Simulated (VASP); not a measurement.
# A point defect in a supercell of Bi2Se3 (Paraguanajuatite)

Wanted: what a point defect costs in Bi2Se3 (Paraguanajuatite) and how the lattice relaxes round it. The start is a cell from a database of measured crystal structures.

Calculated with VASP 6.6.1; PBE; plane waves and PAW (Bi, Se), in the first sound run; inputs show where later runs differ.

This is a report of a sequence of runs, with most program output left out.

## Step 1: The host crystal

Symmetry: R-3m, No. 166, trigonal system. The conventional cell has a = 4.143 Å, b = 4.143 Å, c = 28.636 Å, α = 90.00°, β = 90.00°, γ = 120.00°. Nearest to Bi lie 6 Se at 2.85 to 3.07 Å. Se has 3 Bi at 2.85 Å nearest. Se has 6 Bi at 3.07 Å nearest. Farther neighbours and most contacts between anions are not listed.

As a file:

```xyz
5
Lattice="2.0715 1.1960 9.5453 -2.0715 1.1960 9.5453 0.0000 -2.3920 9.5453" Properties=species:S:1:pos:R:3 pbc="T T T"
Bi    0.0000    0.0000   17.1587
Bi    0.0000    0.0000   11.4773
Se    0.0000    0.0000   22.5738
Se    0.0000    0.0000    6.0622
Se    0.0000    0.0000    0.0000
```

## Step 2: Relaxing the host crystal

First cell and atoms are relaxed at a raised cutoff, so that later runs start from this functional's own cell.

INCAR

```
SYSTEM = Bi2Se3
PREC = Accurate
ENCUT = 350
EDIFF = 1E-06
NELM = 120
ISMEAR = 0
SIGMA = 0.05
LREAL = .FALSE.
ALGO = Normal
GGA = PE
NBANDS = 20
LORBIT = 11
LWAVE = .FALSE.
LCHARG = .FALSE.
KPAR = 4
LASPH = .TRUE.
IBRION = 2
NSW = 40
ISIF = 3
EDIFFG = -0.02
POTIM = 0.4
```

POSCAR

```
Bi2Se3
1.0
    2.0715000000      1.1959810826      9.5453333333
   -2.0715000000      1.1959810826      9.5453333333
    0.0000000000     -2.3919621653      9.5453333333
Bi Se
2 3
Direct
    0.5992000000      0.5992000000      0.5992000000
    0.4008000000      0.4008000000      0.4008000000
    0.7883000000      0.7883000000      0.7883000000
    0.2117000000      0.2117000000      0.2117000000
    0.0000000000      0.0000000000      0.0000000000
```

KPOINTS

```
Automatic mesh
0
Gamma
5 5 5
0 0 0
```

Potentials, in the order of the species: Bi and Se (PBE family, release 64).

Command:

```bash
$ mpirun -np 4 vasp_std
```

Run time: 14 min. Hardware: 4 MPI ranks of Intel Xeon Platinum 8488C (Sapphire Rapids), shared host; peak memory 2.2 GiB.

The gap is read on the k-mesh alone, so it is an upper bound where the band edges lie off the mesh. After so large a change of volume the plane waves of the start cell no longer fit, so the final stress carries a basis-set error. The data set Bi keeps the semicore shell frozen, which is cheaper and a little less accurate. The run keeps the 12 symmetry operations of its start, so it cannot find a distortion of lower symmetry.

The steps of the relaxation:

```
step  energy less that of the first step (eV)  largest force (eV/Å)  pressure (GPa)  volume (Å³)
   1                                   0.0000                0.2362            2.47       141.89
   2                                  -0.0355                0.2809           -0.79       149.19
   3                                  -0.0415                0.1544            0.05       147.11
   4                                  -0.0432                0.1363            0.04       147.35
   5                                  -0.0473                0.0944            0.00       148.08
   6                                  -0.0509                0.2035           -0.06       149.53
   7                                  -0.0526                0.1896           -0.06       149.67
   8                                  -0.0571                0.1465           -0.07       150.08
   9                                  -0.0640                0.0595           -0.07       150.91
  10                                  -0.0699                0.1174           -0.02       152.56
  11                                  -0.0730                0.0434            0.21       153.05
  12                                  -0.0736                0.0320            0.38       153.41
  13                                  -0.0751                0.0366            0.19       154.56
  14                                  -0.0752                0.0739           -0.10       156.45
  15                                  -0.0755                0.0578            0.02       155.63
  16                                  -0.0757                0.0377           -0.02       155.75
  17                                  -0.0758                0.0296           -0.10       155.93
  18                                  -0.0760                0.0208           -0.03       155.76
  19                                  -0.0760                0.0160            0.00       155.66
```

```
conventional cell, symmetrised  before   after  change
                         a (Å)   4.143   4.185  +1.0 %
                         b (Å)   4.143   4.185  +1.0 %
                         c (Å)  28.636  30.796  +7.5 %
              volume (Å³/atom)   28.38   31.13  +9.7 %
```

The atoms that moved most (Å, as changes of fractional coordinates times the final cell):

```
atom     dx     dy      dz  length
 Se4  0.000  0.000   0.231   0.231
 Se3  0.000  0.000  -0.231   0.231
 Bi2  0.000  0.000  -0.135   0.135
 Bi1  0.000  0.000   0.135   0.135
```

The relaxed structure:

```cif
data_structure
_symmetry_space_group_name_H-M 'P 1'
_symmetry_Int_Tables_number 1
_cell_length_a 10.5457
_cell_length_b 10.5457
_cell_length_c 10.5457
_cell_angle_alpha 22.887
_cell_angle_beta 22.887
_cell_angle_gamma 22.887
_cell_volume 155.66
loop_
_atom_site_label
_atom_site_type_symbol
_atom_site_fract_x
_atom_site_fract_y
_atom_site_fract_z
_atom_site_occupancy
Bi1 Bi 0.60359 0.60359 0.60359 1
Bi2 Bi 0.39641 0.39641 0.39641 1
Se3 Se 0.78079 0.78079 0.78079 1
Se4 Se 0.21921 0.21921 0.21921 1
Se5 Se 0.00000 0.00000 0.00000 1
```

Numbers from this step:

```yaml
electronic_cycles: 142
electrons: 28
free_energy_toten: -20.24 eV
fermi_energy: 3.333 eV
labelled_metallic_from_the_levels_on_this_mesh: no
gap_on_the_k_mesh: 0.6172 eV
least_direct_gap_on_the_k_mesh: 0.6172 eV
```

The run ended after 19 ionic steps, 0.076 eV below its first step, once forces and stress met EDIFFG = -0.02.

An edge changed by 7 % against the database cell. Without a dispersion term, weakly bound directions of a crystal swell by this much or more.

## Step 3: Relax the host again, on a new basis

The volume changed by more than 5 %, so the plane waves of the start no longer fit; a second relaxation removes that error.

INCAR, as its differences from that of step 2:

```diff
@@ -17,3 +17,3 @@
 IBRION = 2
-NSW = 40
+NSW = 30
 ISIF = 3
```

POSCAR

```
Bi2Se3
1.0
    2.0922548817      1.2079639191     10.2652802638
   -2.0922548817      1.2079639191     10.2652802638
    0.0000000000     -2.4159278384     10.2652802638
Bi Se
2 3
Direct
    0.6035929440      0.6035929440      0.6035929440
    0.3964070560      0.3964070560      0.3964070560
    0.7807891332      0.7807891332      0.7807891332
    0.2192108668      0.2192108668      0.2192108668
    0.0000000000      0.0000000000      0.0000000000
```

KPOINTS is that of step 2.

Command:

```bash
$ mpirun -np 4 vasp_std
```

Run time: 84 s. Hardware: 4 MPI ranks; peak memory 2.1 GiB; 5.5 min of CPU time.

Little changed from the start: no atom moved by 0.005 Å and no cell edge by 0.1 %.

This step gave:

```yaml
electronic_cycles: 15
gap_on_the_k_mesh: 0.6169 eV
least_direct_gap_on_the_k_mesh: 0.6169 eV
```

The start already met the threshold, so nothing moved.

## Step 4: Screening in the host

Charged cells interact with their images through the host's screening, so the correction needs its dielectric constant.

INCAR

```
SYSTEM = Bi2Se3
PREC = Accurate
ENCUT = 300
EDIFF = 1E-08
NELM = 120
ISMEAR = 0
SIGMA = 0.05
LREAL = .FALSE.
ALGO = Normal
GGA = PE
NBANDS = 20
LWAVE = .FALSE.
LCHARG = .FALSE.
KPAR = 4
LASPH = .TRUE.
LEPSILON = .TRUE.
IBRION = 8
NSW = 1
```

POSCAR is that of step 3.

KPOINTS

```
Automatic mesh
0
Gamma
6 6 6
0 0 0
```

Command:

```bash
$ mpirun -np 4 vasp_std
```

It took 46 min on 4 MPI ranks.

The run was stopped at its time limit, so it gives no result of its own.

## Step 5: The supercell without the defect

System of this step: Bi2Se3 (Paraguanajuatite). Symmetry: R-3m, No. 166, trigonal system. The conventional cell has a = 4.185 Å, b = 4.185 Å, c = 30.796 Å, α = 90.00°, β = 90.00°, γ = 120.00°. Bi has 6 Se at 2.88 to 3.10 Å nearest. Nearest to Se lie 3 Bi at 2.88 Å. Nearest to Se lie 6 Bi at 3.10 Å. Farther neighbours and most contacts between anions are not listed.

The same cell, mesh and cutoff without the defect give the energy to subtract and, in a gapped host, the band edges to count from, so that most errors cancel.

INCAR

```
SYSTEM = Bi2Se3
PREC = Normal
ENCUT = 300
EDIFF = 1E-05
NELM = 120
ISMEAR = 0
SIGMA = 0.05
LREAL = Auto
ALGO = Fast
GGA = PE
NBANDS = 108
LORBIT = 11
LWAVE = .FALSE.
LCHARG = .FALSE.
KPAR = 4
LASPH = .TRUE.
```

POSCAR

```
Bi2Se3
1.0
    2.0922548817      3.6238917573     30.7958407914
   -2.0922548817      1.2079639191     10.2652802638
    0.0000000000     -7.2477835152     30.7958407914
Bi Se
12 18
Direct
    0.3017964720      0.3017964720      0.2011976480
    0.3017964720      0.3017964720      0.5345309813
    0.3017964720      0.3017964720      0.8678643147
    0.8017964720      0.8017964720      0.2011976480
    0.8017964720      0.8017964720      0.5345309813
    0.8017964720      0.8017964720      0.8678643147
    0.1982035280      0.1982035280      0.1321356853
    0.1982035280      0.1982035280      0.4654690187
    0.1982035280      0.1982035280      0.7988023520
    0.6982035280      0.6982035280      0.1321356853
    0.6982035280      0.6982035280      0.4654690187
    0.6982035280      0.6982035280      0.7988023520
    0.3903945666      0.3903945666      0.2602630444
    0.3903945666      0.3903945666      0.5935963777
    0.3903945666      0.3903945666      0.9269297111
    0.8903945666      0.8903945666      0.2602630444
    0.8903945666      0.8903945666      0.5935963777
    0.8903945666      0.8903945666      0.9269297111
    0.1096054334      0.1096054334      0.0730702889
    0.1096054334      0.1096054334      0.4064036223
    0.1096054334      0.1096054334      0.7397369556
    0.6096054334      0.6096054334      0.0730702889
    0.6096054334      0.6096054334      0.4064036223
    0.6096054334      0.6096054334      0.7397369556
    0.0000000000      0.0000000000      0.0000000000
    0.0000000000      0.0000000000      0.3333333333
    0.0000000000      0.0000000000      0.6666666667
    0.5000000000      0.5000000000      0.0000000000
    0.5000000000      0.5000000000      0.3333333333
    0.5000000000      0.5000000000      0.6666666667
```

KPOINTS

```
Automatic mesh
0
Gamma
2 4 1
0 0 0
```

Command:

```bash
$ mpirun -np 4 vasp_std
```

It took 23 min on 4 MPI ranks; peak memory 7.4 GiB; 1.5 h of CPU time.

Numbers from this step:

| Property | Result |
| --- | --- |
| electronic cycles | 19 |
| electrons | 168 |
| free energy (TOTEN) | -121.1745 eV |
| Fermi energy | 3.361 eV |
| gap on the k-mesh | 0.6018 eV |

Force (size) by element, in eV/Å:

```
element  atoms    mean  spread (r.m.s.)   least  largest
     Bi     12  0.0757           0.0000  0.0757   0.0757
     Se     18  0.0607           0.0429  0.0000   0.0911
```

The atoms with the largest values:

```
atom         x, y, z (Å)              force (eV/Å)
Se13   0.00, 0.00, 24.05  -0.0075, 0.0025, -0.0907
Se14  0.00, -2.42, 34.31  -0.0075, 0.0025, -0.0907
Se15  0.00, -4.83, 44.58  -0.0075, 0.0025, -0.0907
Se16   0.00, 2.42, 44.58  -0.0075, 0.0025, -0.0907
Se20  0.00, -2.42, 17.02   0.0075, -0.0025, 0.0907
Se19    0.00, 0.00, 6.75   0.0075, -0.0025, 0.0907
Se18  0.00, -2.42, 65.11  -0.0075, 0.0025, -0.0907
Se17   0.00, 0.00, 54.84  -0.0075, 0.0025, -0.0907
```

No direct gap is given, since this cell folds other wave vectors onto the zone centre.

The perfect cell has a gap of 0.60 eV on this mesh, with its valence-band top at 3.135 eV, and only the neutral defect is run.

## Step 6: Reference As

This step: PBE; plane waves and PAW (As) (VASP 6.6.1).

System of this step: As. The structure is trigonal, space group R-3m (No. 166). Conventional cell: a = 3.756 Å, b = 3.756 Å, c = 10.544 Å, α = 90.00°, β = 90.00°, γ = 120.00°. As has 3 As at 2.50 Å nearest.

The reference for As is its crystal, relaxed at the cutoff of the large cell.

INCAR

```
SYSTEM = As
PREC = Normal
ENCUT = 300
EDIFF = 1E-05
NELM = 120
ISMEAR = 0
SIGMA = 0.1
LREAL = Auto
ALGO = Fast
GGA = PE
NBANDS = 11
LORBIT = 11
LWAVE = .FALSE.
LCHARG = .FALSE.
KPAR = 4
LASPH = .TRUE.
IBRION = 2
NSW = 25
ISIF = 3
EDIFFG = -0.02
POTIM = 0.4
```

POSCAR

```
As
1.0
    3.6782193145     -1.8781913306      0.0000000000
    3.6782193145      1.8781913306      0.0000000000
    2.7191675635      0.0000000000      3.1085410986
As
2
Direct
    0.7740000000      0.7740000000      0.7740000000
    0.2260000000      0.2260000000      0.2260000000
```

KPOINTS

```
Automatic mesh
0
Gamma
9 9 9
0 0 0
```

The projector-augmented-wave data sets are As (PBE family, release 64).

Command:

```bash
$ mpirun -np 4 vasp_std
```

Run time: 14 s. Hardware: 4 MPI ranks; peak memory 0.5 GiB; 55 s of CPU time.

The k-mesh is coarse for a metal.

Relaxation path:

```
step  energy less that of the first step (eV)  largest force (eV/Å)  pressure (GPa)  volume (Å³)
   1                                   0.0000                0.5027            4.27        42.95
   2                                  -0.0255                0.2429           -1.57        45.86
   3                                  -0.0319                0.0267            0.07        44.92
   4                                  -0.0319                0.0373            0.05        44.96
   5                                  -0.0319                0.0246           -0.04        45.01
   6                                  -0.0320                0.0123           -0.06        45.07
```

```
conventional cell, symmetrised  before   after  change
                         a (Å)   3.756   3.820  +1.7 %
                         b (Å)   3.756   3.820  +1.7 %
                         c (Å)  10.544  10.697  +1.5 %
              volume (Å³/atom)   21.48   22.53  +4.9 %
```

The atoms that moved most (Å, as changes of fractional coordinates times the final cell):

```
atom      dx     dy      dz  length
 As1  -0.011  0.000  -0.003   0.011
 As2   0.011  0.000   0.003   0.011
```

Final coordinates:

```xyz
2
Lattice="3.7324 -1.9101 -0.0026 3.7324 1.9101 -0.0026 2.7571 0.0000 3.1588" Properties=species:S:1:pos:R:3 pbc="T T T"
As    7.9009    0.0000    2.4376
As    2.3210    0.0000    0.7161
```

Numbers from this step:

```
electronic cycles                               : 30
electrons                                       : 10
free energy (TOTEN)                             : -9.351 eV
energy at zero smearing                         : -9.350 eV
Fermi energy                                    : 4.937 eV
labelled metallic, from the levels on this mesh : yes
```

The run ended after 6 ionic steps, 0.032 eV below its first step, once forces and stress met EDIFFG = -0.02.

Energy at zero smearing: -9.35037 eV.

## Step 7: Reference Bi

This step: PBE; plane waves and PAW (Bi) (VASP 6.6.1).

System of this step: Bi. Symmetry: R-3m, No. 166, trigonal system. Conventional cell: a = 4.543 Å, b = 4.543 Å, c = 11.880 Å, α = 90.00°, β = 90.00°, γ = 120.00°. Nearest to Bi lie 6 Bi at 3.11 to 3.48 Å.

The reference for Bi is its crystal, relaxed at the cutoff of the large cell.

INCAR, as its differences from that of step 6:

```diff
@@ -1,2 +1,2 @@
-SYSTEM = As
+SYSTEM = Bi
 PREC = Normal
@@ -5,3 +5,3 @@
 NELM = 120
-ISMEAR = 0
+ISMEAR = 1
 SIGMA = 0.1
```

POSCAR

```
Bi
1.0
    4.1716091133     -2.2716023873      0.0000000000
    4.1716091133      2.2716023873      0.0000000000
    2.9346338201      0.0000000000      3.7350266856
Bi
2
Direct
    0.7630000000      0.7630000000      0.7630000000
    0.2370000000      0.2370000000      0.2370000000
```

KPOINTS

```
Automatic mesh
0
Gamma
7 7 7
0 0 0
```

Potentials, in the order of the species: Bi (PBE family, release 64).

Command:

```bash
$ mpirun -np 4 vasp_std
```

The job ended after 18 s (4 MPI ranks; peak memory 0.56 GiB).

(Part 1 of 2 ends here.)

[Lines on the potential files, build, host, timing and source positions are cut from VASP's logs without a mark.]

[Logs are printed without paths, hosts, clocks, repeated set-up lines and the standing remarks that a program may print on its own settings, such as how far it seeks lower states.]

[Hosts, paths, dates, database ids (printed as entryN), source tags and the programs' standing remarks are cut or masked in the printed files.]

[In band tables of VASP the shares of atoms and orbitals are scaled to a sum of 1 inside the atoms' spheres.]

[Runs that stopped without an error message from VASP are left out.]
